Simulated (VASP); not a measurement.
# Quasiparticle energies of HfS2 in VASP

Wanted: how far GW moves the Kohn-Sham levels of HfS2. The cell is of the CdI2 type, one of the forms listed for this formula. The start joins lattice constants measured in a paper with the fractional positions of a database entry.

Main program and level: VASP 6.6.1; PBE; plane waves and PAW (Hf_sv_GW, S_GW), in the first sound run; inputs show where later runs differ.

**What experiment says.**

For HfS2, 1T layered (bulk crystal), “Stress-Tuned Optical Transitions in Layered 1T-MX2 (M=Hf, Zr, Sn; X=S, Se) Crystals” (2022, pmc:9565717) quotes earlier work: band gap (fundamental indirect gap, first of three quoted experimental values) 1.96 eV [Literature value, temperature not stated; other quoted experiments give 1.80 and 1.87 eV.].

### Step 1. The starting structure

Symmetry: P-3m1, No. 164, trigonal system. Conventional cell: a = 3.635 Å, b = 3.635 Å, c = 5.850 Å, α = 90.00°, β = 90.00°, γ = 120.00°. Nearest to Hf lie 6 S at 2.55 Å. S has 3 Hf at 2.55 Å nearest. Farther neighbours and most contacts between anions are not listed.

Coordinates:

```
Hf S
1.0
     3.63500    0.00000    0.00000
    -1.81750    3.14800    0.00000
     0.00000    0.00000    5.85000
Hf S
1 2
Direct
  0.00000 0.00000 0.00000
  0.66667 0.33333 0.75319
  0.33333 0.66667 0.24681
```

### Step 2. Ground state

The orbitals come from a self-consistent PBE run with a tight EDIFF and a narrow smearing. KPOINTS_OPT adds the bands along a path, which shows whether the mesh holds the band edges.

INCAR

```
SYSTEM = HfS2
PREC = Accurate
ENCUT = 330
EDIFF = 1E-08
NELM = 100
ISMEAR = 0
SIGMA = 0.01
LREAL = .FALSE.
ALGO = Normal
GGA = PE
NBANDS = 18
LASPH = .TRUE.
LORBIT = 11
LWAVE = .TRUE.
LCHARG = .FALSE.
KPAR = 8
```

POSCAR

```
HfS2
1.0
    3.6350000000      0.0000000000      0.0000000000
   -1.8175000000      3.1480020000      0.0000000000
    0.0000000000      0.0000000000      5.8500000000
Hf S
1 2
Direct
    0.0000000000      0.0000000000      0.0000000000
    0.6666666700      0.3333333300      0.7531927088
    0.3333333300      0.6666666700      0.2468072912
```

KPOINTS

```
Automatic mesh
0
Gamma
6 6 4
0 0 0
```

KPOINTS_OPT

```
Line mode
12
Line-mode
Reciprocal
  0.00000000   0.00000000   0.00000000 GAMMA
  0.50000000   0.00000000   0.00000000 M

  0.50000000   0.00000000   0.00000000 M
  0.33333333   0.33333333   0.00000000 K

  0.33333333   0.33333333   0.00000000 K
  0.00000000   0.00000000   0.00000000 GAMMA

  0.00000000   0.00000000   0.00000000 GAMMA
  0.00000000   0.00000000   0.50000000 A

  0.00000000   0.00000000   0.50000000 A
  0.50000000   0.00000000   0.50000000 L

  0.50000000   0.00000000   0.50000000 L
  0.33333333   0.33333333   0.50000000 H

  0.33333333   0.33333333   0.50000000 H
  0.00000000   0.00000000   0.50000000 A

  0.50000000   0.00000000   0.50000000 L
  0.50000000   0.00000000   0.00000000 M

  0.33333333   0.33333333   0.00000000 K
  0.33333333   0.33333333   0.50000000 H
```

The projector-augmented-wave data sets are Hf_sv_GW and S_GW (PBE family, release 64).

On the command line:

```console
> mpirun -np 8 vasp_std
```

Output:

```text
[banner, memory and clock lines left out]
running    8 mpi-ranks, on    1 nodes
 distrk:  each k-point on    1 cores,    8 groups
 distr:  one band on    1 cores,    1 groups

 POSCAR found type information on POSCAR HfS
 POSCAR found :  2 types and       3 ions
|                                                                             |
|           W    W    AA    RRRRR   N    N  II  N    N   GGGG   !!!           |
|           W    W   A  A   R    R  NN   N  II  NN   N  G    G  !!!           |
|           W    W  A    A  R    R  N N  N  II  N N  N  G       !!!           |
|           W WW W  AAAAAA  RRRRR   N  N N  II  N  N N  G  GGG   !            |
|           WW  WW  A    A  R   R   N   NN  II  N   NN  G    G                |
|           W    W  A    A  R    R  N    N  II  N    N   GGGG   !!!           |
|                                                                             |
|     For optimal performance we recommend to set                             |
|       NCORE = 2 up to number-of-cores-per-socket                            |
|     NCORE specifies how many cores store one orbital (NPAR=cpu/NCORE).      |
|     This setting can greatly improve the performance of VASP for DFT.       |
|     The default, NCORE=1 might be grossly inefficient on modern             |
|     multi-core architectures or massively parallel machines. Do your        |
|     Unfortunately you need to use the default for GW and RPA                |
|     calculations (for HF NCORE is supported but not extensively tested      |
|     yet).                                                                   |
|                                                                             |

 LDA part: xc-table for (Slater+PW92), standard interpolation
 POSCAR, INCAR and KPOINTS ok, starting setup
 FFT: planning ... GRIDC
 FFT: planning ... GRID_SOFT
 FFT: planning ... GRID
 WAVECAR not read
 entering main loop
       N       E                     dE             d eps       ncg     rms          rms(c)
DAV:   1     0.126933955804E+03    0.12693E+03   -0.93372E+03   864   0.856E+02
DAV:   2    -0.207802773746E+02   -0.14771E+03   -0.14545E+03  1142   0.234E+02
DAV:   3    -0.282791441739E+02   -0.74989E+01   -0.74841E+01  1134   0.583E+01
DAV:   4    -0.284833068137E+02   -0.20416E+00   -0.20412E+00  1432   0.746E+00
DAV:   5    -0.284845777607E+02   -0.12709E-02   -0.12709E-02  1204   0.598E-01    0.862E+01
DAV:   6    -0.258238056024E+02    0.26608E+01   -0.69852E+00   956   0.125E+01    0.642E+01
DAV:   7    -0.259144542895E+02   -0.90649E-01   -0.39953E+00  1168   0.108E+01    0.612E+00
DAV:   8    -0.256764293972E+02    0.23802E+00   -0.10993E+00   970   0.524E+00    0.350E+00
DAV:   9    -0.256577946389E+02    0.18635E-01   -0.14788E-01  1080   0.201E+00    0.910E+00
DAV:  10    -0.256554867418E+02    0.23079E-02   -0.26939E-02  1102   0.885E-01    0.244E+00
DAV:  11    -0.256555876466E+02   -0.10090E-03   -0.12172E-03  1128   0.210E-01    0.101E+00
DAV:  12    -0.256555530649E+02    0.34582E-04   -0.25714E-04  1118   0.970E-02    0.486E-01
DAV:  13    -0.256555569598E+02   -0.38949E-05   -0.30593E-05  1178   0.312E-02    0.164E-01
DAV:  14    -0.256555579288E+02   -0.96903E-06   -0.37373E-06  1078   0.112E-02    0.158E-02
DAV:  15    -0.256555578772E+02    0.51612E-07   -0.56824E-07  1174   0.426E-03    0.120E-02
DAV:  16    -0.256555578893E+02   -0.12084E-07   -0.10033E-07  1146   0.187E-03    0.298E-04
DAV:  17    -0.256555579106E+02   -0.21313E-07   -0.10472E-08   880   0.648E-04    0.182E-03
DAV:  18    -0.256555579190E+02   -0.84060E-08   -0.13775E-09   578   0.235E-04
   1 F= -.25655558E+02 E0= -.25655558E+02  d E =-.118630-175
 Start KPOINTS_OPT (optional k-point list driver)
k-point batch [1-24\108]
       N       E                     dE             ncg
DAV:   1    -0.328009029858E+04   -0.15204E+05      920
DAV:   2    -0.644949165067E+04   -0.31694E+04     1152
DAV:   3    -0.659404054722E+04   -0.14455E+03     1172
DAV:   4    -0.659869347950E+04   -0.46529E+01     1358
DAV:   5    -0.659872372724E+04   -0.30248E-01     1256
DAV:   6    -0.659872434092E+04   -0.61368E-03     1358
DAV:   7    -0.659872434254E+04   -0.16154E-05     1280
DAV:   8    -0.659872434257E+04   -0.29327E-07     1150
DAV:   9    -0.659872434257E+04   -0.43292E-09     1056
[...]
k-point batch [97-108\108]
       N       E                     dE             ncg
DAV:   1     0.609575667785E+04   -0.10686E+05      488
DAV:   2     0.467653077603E+04   -0.14192E+04      572
DAV:   3     0.461214511951E+04   -0.64386E+02      598
DAV:   4     0.461029842019E+04   -0.18467E+01      644
DAV:   5     0.461028460575E+04   -0.13814E-01      606
DAV:   6     0.461028435970E+04   -0.24605E-03      640
DAV:   7     0.461028435897E+04   -0.72901E-06      604
DAV:   8     0.461028435896E+04   -0.90422E-08      534
 writing wavefunctions
```

Run time: 8.4 s. Hardware: 8 MPI ranks of Intel Xeon 6975P-C (Granite Rapids), shared host; peak memory 1.4 GiB.

The logs omit lines about the potential files and the build; timing stands in the text.

OUTCAR, selected parts (step 2):

```text
ion  position               nearest neighbor table
   1  0.000  0.000  0.000-   3 2.55   2 2.55   3 2.55   2 2.55   2 2.55   3 2.55
   2  0.667  0.333  0.753-   1 2.55   1 2.55   1 2.55
   3  0.333  0.667  0.247-   1 2.55   1 2.55   1 2.55

  LATTYP: Found a hexagonal cell.
 ALAT       =     3.6350000000
 C/A-ratio  =     1.6093535076

 Subroutine GETGRP returns: Found 12 space group operations
 (whereof 12 operations were pure point group operations)

The static configuration has the point symmetry D_3d.

 Found     24 irreducible k-points:

   k-points           NKPTS =     24   k-points in BZ     NKDIM =     24   number of bands    NBANDS=     18

   dimension x,y,z NGX =    24 NGY =   24 NGZ =   36
   dimension x,y,z NGXF=    48 NGYF=   48 NGZF=   72

   ENCUT  =  330.0 eV  24.25 Ry    4.92 a.u.   5.38  5.38  8.67*2*pi/ulx,y,z

   NELECT =      24.0000    total number of electrons

 k-points in reciprocal lattice and weights: Automatic mesh
   0.00000000  0.00000000  0.00000000       0.007
   0.16666667  0.00000000  0.00000000       0.042
   0.33333333  0.00000000  0.00000000       0.042
   0.50000000  0.00000000  0.00000000       0.021
   0.16666667  0.16666667  0.00000000       0.042
   0.33333333  0.16666667  0.00000000       0.083
   0.33333333  0.33333333  0.00000000       0.014
   0.00000000  0.00000000  0.25000000       0.014
   0.16666667  0.00000000  0.25000000       0.042
[...]
0.33333333  0.16666667  0.50000000       0.083
   0.33333333  0.33333333  0.50000000       0.014

 average (electrostatic) potential at core
       1 -87.3720       2 -89.1808       3 -89.1808

 E-fermi :   4.8878

 k-point     1 :       0.0000    0.0000    0.0000
  band No.  band energies     occupation
    ...
      8       1.8340      2.00000
      9       1.8340      2.00000
     10       4.5413      2.00000
     11       4.5413      2.00000
     12       4.6891      2.00000
     13       6.5819      0.00000
     14       6.5819      0.00000
     15       7.2078      0.00000
     16       9.9741      0.00000
     17       9.9741      0.00000
    ...

 k-point     2 :       0.1667    0.0000    0.0000
  band No.  band energies     occupation
    ...
      8       1.5499      2.00000
      9       1.9883      2.00000
     10       2.9620      2.00000
     11       3.9299      2.00000
     12       4.5696      2.00000
     13       6.4704      0.00000
     14       7.3225      0.00000
     15       7.6571      0.00000
     16       9.6498      0.00000
     17      10.0048      0.00000
    ...

 k-point     3 :       0.3333    0.0000    0.0000
  band No.  band energies     occupation
    ...
      8       1.4472      2.00000
      9       1.5816      2.00000
     10       2.1727      2.00000
     11       3.3610      2.00000
     12       3.5555      2.00000
     13       6.0106      0.00000
     14       8.1884      0.00000
     15       8.4603      0.00000
     16      10.5754      0.00000
     17      10.5880      0.00000
    ...

  Total        0.3065706      0.3065706      0.6204483      0.0000000     -0.0000000      0.0000000
  in kB        7.3374618      7.3374603     14.8498104      0.0000000     -0.0000000      0.0000000
  external PRESSURE =       9.8415775 kB  Pullay stress =       0.0000000 kB

  energy-cutoff  :      330.00
  volume of cell :       66.94
      direct lattice vectors                 reciprocal lattice vectors
     3.635000000  0.000000000  0.000000000     0.275103164  0.158830903  0.000000000
    -1.817500000  3.148002000  0.000000000     0.000000000  0.317661806  0.000000000
     0.000000000  0.000000000  5.850000000     0.000000000  0.000000000  0.170940171

 POSITION                                       TOTAL-FORCE (eV/Angst)
 -----------------------------------------------------------------------------------
      0.00000      0.00000      0.00000         0.000000      0.000000      0.000000
      1.81750      1.04933      4.40618        -0.000000     -0.000000     -0.010299
     -0.00000      2.09867      1.44382         0.000000      0.000000      0.010299
 -----------------------------------------------------------------------------------
    total drift:                                0.000000      0.000000     -0.000000

  FREE ENERGIE OF THE ION-ELECTRON SYSTEM (eV)
  ---------------------------------------------------
  free  energy   TOTEN  =       -25.6555579190 eV

  energy  without entropy=      -25.6555579190  energy(sigma->0) =      -25.65555792

 total charge
# of ion       s       p       d       f       tot
--------------------------------------------------
    1        4.013   5.998   1.211   0.050  11.272
    2        1.331   2.393   0.031   0.000   3.754
    3        1.331   2.393   0.031   0.000   3.754
--------------------------------------------------
tot          6.675  10.784   1.273   0.050  18.781

[... 3 further parts left out ...]
```

Numbers from this step:

```yaml
free_energy_toten: -25.66 eV
fermi_energy: 4.888 eV
pressure: 0.9842 GPa
least_gap_on_mesh_and_path: 0.9906 eV
least_direct_gap_on_mesh_and_path: 1.880 eV
```

The highest empty bands on the path are converged less tightly, to about 0.1 eV. The electronic bands at the labelled points (eV, zero at the valence-band top; v1 is the highest filled band, c1 the lowest empty one):

```
          point     v4     v3     v2     v1    c1    c2    c3    c4
              Γ  -2.86  -0.15  -0.15  -0.01  1.89  1.89  2.51  5.28
0.45 of the way  -2.62  -2.50  -1.04  -0.40  1.60  2.98  3.25  5.24
              M  -2.58  -2.54  -2.05  -1.42  1.13  3.93  3.96  6.18
0.55 of the way  -2.71  -2.37  -2.34  -1.74  2.13  3.60  3.72  5.51
              K  -3.59  -2.23  -2.23  -1.71  2.48  3.60  3.60  5.55
0.55 of the way  -2.95  -2.44  -1.58  -0.51  2.08  2.59  3.69  4.87
              Γ  -2.86  -0.15  -0.15  -0.01  1.89  1.89  2.51  5.28
0.45 of the way  -2.84  -0.78  -0.22  -0.22  1.87  1.87  2.68  5.46
              A  -2.82  -1.91  -0.30  -0.30  1.84  1.84  2.77  5.74
0.45 of the way  -2.62  -2.15  -1.05  -0.93  1.53  3.03  3.66  4.81
              L  -2.71  -2.42  -1.14  -0.93  0.99  3.91  4.00  5.63
0.55 of the way  -2.70  -2.55  -1.92  -1.33  1.87  3.63  3.70  5.41
              H  -3.78  -2.29  -1.87  -1.87  2.68  3.24  3.24  6.16
0.45 of the way  -2.57  -2.08  -1.97  -0.94  2.35  2.39  3.98  5.08
              A  -2.82  -1.91  -0.30  -0.30  1.84  1.84  2.77  5.74
      jump to L  -2.71  -2.42  -1.14  -0.93  0.99  3.91  4.00  5.63
0.55 of the way  -2.62  -2.46  -1.52  -1.29  1.10  3.92  3.98  5.76
              M  -2.58  -2.54  -2.05  -1.42  1.13  3.93  3.96  6.18
      jump to K  -3.59  -2.23  -2.23  -1.71  2.48  3.60  3.60  5.55
0.45 of the way  -3.69  -2.07  -2.07  -1.94  2.57  3.43  3.43  5.80
              H  -3.78  -2.29  -1.87  -1.87  2.68  3.24  3.24  6.16
```

Of the projections kept (Hf, S), the largest for each band there; the rest of the weight can lie on other orbitals:

```
point      v4      v3      v2      v1       c1       c2       c3       c4
    Γ  S 0.58  S 0.96  S 0.96  S 0.96  Hf 0.92  Hf 0.92  Hf 0.89  Hf 0.55
    M  S 0.67  S 0.62  S 0.95  S 0.94  Hf 0.79  Hf 0.99  Hf 0.97  Hf 0.90
    K  S 0.72  S 0.79  S 0.79  S 0.94  Hf 0.94  Hf 0.74  Hf 0.74  Hf 0.77
    Γ  S 0.58  S 0.96  S 0.96  S 0.96  Hf 0.92  Hf 0.92  Hf 0.89  Hf 0.55
    A  S 0.58  S 0.96  S 0.96  S 0.96  Hf 0.92  Hf 0.92  Hf 0.86  Hf 0.55
    L  S 0.64  S 0.64  S 0.94  S 0.95  Hf 0.82  Hf 0.98  Hf 0.97   S 0.81
```

The electronic bands as a text plot (rows in eV, shown from -5.0 to 4.8 only):

```
    4.6 |                            +
    4.1 |      +++      ++                ++     ++++    ++++
    3.7 |     ++++++++++  +           ++++++++  +    +   +++++
    3.3 |   ++      + ++   +         + +     +++      +       +++
    2.9 |  ++           ++  +    ++++++         +      ++
    2.5 |+++        ++++  ++ ++++             +++++++        ++++
    2.1 |++        +    ++++++     ++        +      ++++
    1.7 |  ++     +           +++++++++                ++
    1.3 |    +++++                     ++  ++              ++
    0.9 |                                ++              ++
    0.5 |
    0.1 |***                ***
   -0.3 |** *             ** ********                  **
   -0.8 | ** *           *  *   *   ****  *        ****
   -1.2 |  ***          *  *     *   ********    **  **  ***
   -1.6 |     **** *****  * *       *       ***     * **  * **
   -2.0 |       ***     ** *      ** **      *********  *  ** ***
   -2.4 |   ************ **            *************     *****  *
   -2.8 |***** *** *    * ********************   *  ******* *
   -3.2 |  *****  ***  ******       *         * *     *   **
   -3.6 |           **** *        ***************   ******   ****
   -4.0 |   **       ** * *      *    **      * *****        ***
   -4.4 |  *  *    **  *   **   *       *    *   *
   -4.8 |**    ****          ***         ****            ****
         Γ      M    K        Γ   A       L    H       A|L M|K  H
```

The cell has a gap of 0.991 eV on mesh and path. Spin-orbit coupling is left out, which can shift or reorder these edges.

### Step 3. Empty bands

ALGO = Exact makes the empty bands from the converged ground state in one step. LOPTICS writes the k-derivatives of the orbitals (WAVEDER), which give the long-wavelength limit of the screening.

INCAR

```
SYSTEM = HfS2
PREC = Accurate
ENCUT = 330
ISMEAR = 0
SIGMA = 0.01
LREAL = .FALSE.
GGA = PE
NBANDS = 160
LASPH = .TRUE.
ALGO = Exact
NELM = 1
LWAVE = .TRUE.
LCHARG = .FALSE.
LOPTICS = .TRUE.
NEDOS = 1000
CSHIFT = 0.1
```

POSCAR is that of step 2.

KPOINTS is that of step 2.

On the command line:

```console
> mpirun -np 8 vasp_std
```

Output:

```text
[banner, memory and clock lines left out]
running    8 mpi-ranks, on    1 nodes
 distrk:  each k-point on    8 cores,    1 groups
 distr:  one band on    1 cores,    8 groups

 POSCAR found type information on POSCAR HfS
 POSCAR found :  2 types and       3 ions
 [... a notice as in an earlier step ...]

 LDA part: xc-table for (Slater+PW92), standard interpolation
 found WAVECAR, reading the header
  number of bands has changed, file:    18 present:   160
  trying to continue reading WAVECAR, but it might fail
 POSCAR, INCAR and KPOINTS ok, starting setup
 FFT: planning ... GRIDC
 FFT: planning ... GRID_SOFT
 FFT: planning ... GRID
 reading WAVECAR
 random initialization beyond band           18
 the WAVECAR file was read successfully
 initial charge from wavefunction
 entering main loop
       N       E                     dE             d eps       ncg     rms          rms(c)
DIA:   1    -0.256555579149E+02   -0.25656E+02    0.00000E+00     0   0.000E+00
   1 F= -.25655558E+02 E0= -.25655558E+02  d E =-.110247-108
 writing wavefunctions
 optical routines
 imaginary and real dielectric function
 recalculating local potential from charge density
 direction            1
 direction            2
 direction            3
```

Elapsed: 8.6 s, on 8 MPI ranks; peak memory 1.4 GiB; 52 s of CPU time.

Parts of OUTCAR (step 3):

```text
The static configuration has the point symmetry D_3d.

 Found     24 irreducible k-points:

   k-points           NKPTS =     24   k-points in BZ     NKDIM =     24   number of bands    NBANDS=    160

   NELECT =      24.0000    total number of electrons

 E-fermi :   4.8442

 k-point     3 :       0.3333    0.0000    0.0000
  band No.  band energies     occupation
    ...
      8       1.4472      2.00000
      9       1.5816      2.00000
     10       2.1727      2.00000
     11       3.3611      2.00000
     12       3.5555      2.00000
     13       6.0106      0.00000
     14       8.1884      0.00000
     15       8.4603      0.00000
     16      10.5754      0.00000
     17      10.5880      0.00000
    ...

  Total        0.3065910      0.3065910      0.6204973     -0.0000000      0.0000000      0.0000000
  in kB        7.3379501      7.3379485     14.8509823     -0.0000000      0.0000000      0.0000000
  external PRESSURE =       9.8422936 kB  Pullay stress =       0.0000000 kB

 POSITION                                       TOTAL-FORCE (eV/Angst)
 -----------------------------------------------------------------------------------
      0.00000      0.00000      0.00000        -0.000000      0.000000      0.000000
      1.81750      1.04933      4.40618         0.000000      0.000000     -0.010291
     -0.00000      2.09867      1.44382        -0.000000      0.000000      0.010291
 -----------------------------------------------------------------------------------
    total drift:                                0.000000      0.000000     -0.000000

  FREE ENERGIE OF THE ION-ELECTRON SYSTEM (eV)
  ---------------------------------------------------
  free  energy   TOTEN  =       -25.6555579149 eV

  energy  without entropy=      -25.6555579149  energy(sigma->0) =      -25.65555791

 plasma frequency squared (from intraband transitions) (eV^2)
  --------------------------------------------------------------------------------------
       0.000      -0.000       0.000
       0.000       0.000       0.000
       0.000       0.000       0.000

[... 13 parts as in an earlier step ...]
```

The gap is read on the k-mesh alone, so it is an upper bound where the band edges lie off the mesh.

A gap read on the k-mesh alone can miss the band edges.

Numbers from this step:

| Item | Value |
| --- | --- |
| gap on the k-mesh | 0.9974 eV |
| least direct gap on the k-mesh | 1.880 eV |

WAVECAR now holds 160 bands for 24 electrons. Its independent-particle dielectric tensor has xx, yy, zz = 12.6, 12.6, 7.8 on this mesh, which isn't tested for convergence in mesh or bands and lacks local fields.

[end of part 1 of 4]

[Lines on the potential files, build, host, timing and source positions are cut from VASP's logs without a mark.]

[Logs are printed without paths, hosts, clocks, repeated set-up lines and the standing remarks that a program may print on its own settings, such as how far it seeks lower states.]

[Hosts, paths, dates, database ids (printed as entryN), source tags and the programs' standing remarks are cut or masked in the printed files.]

[Pressures printed for these runs are not shown converged in the cutoff: they can be off by several GPa and have the wrong sign.]

[In band tables of VASP the shares of atoms and orbitals are scaled to a sum of 1 inside the atoms' spheres.]
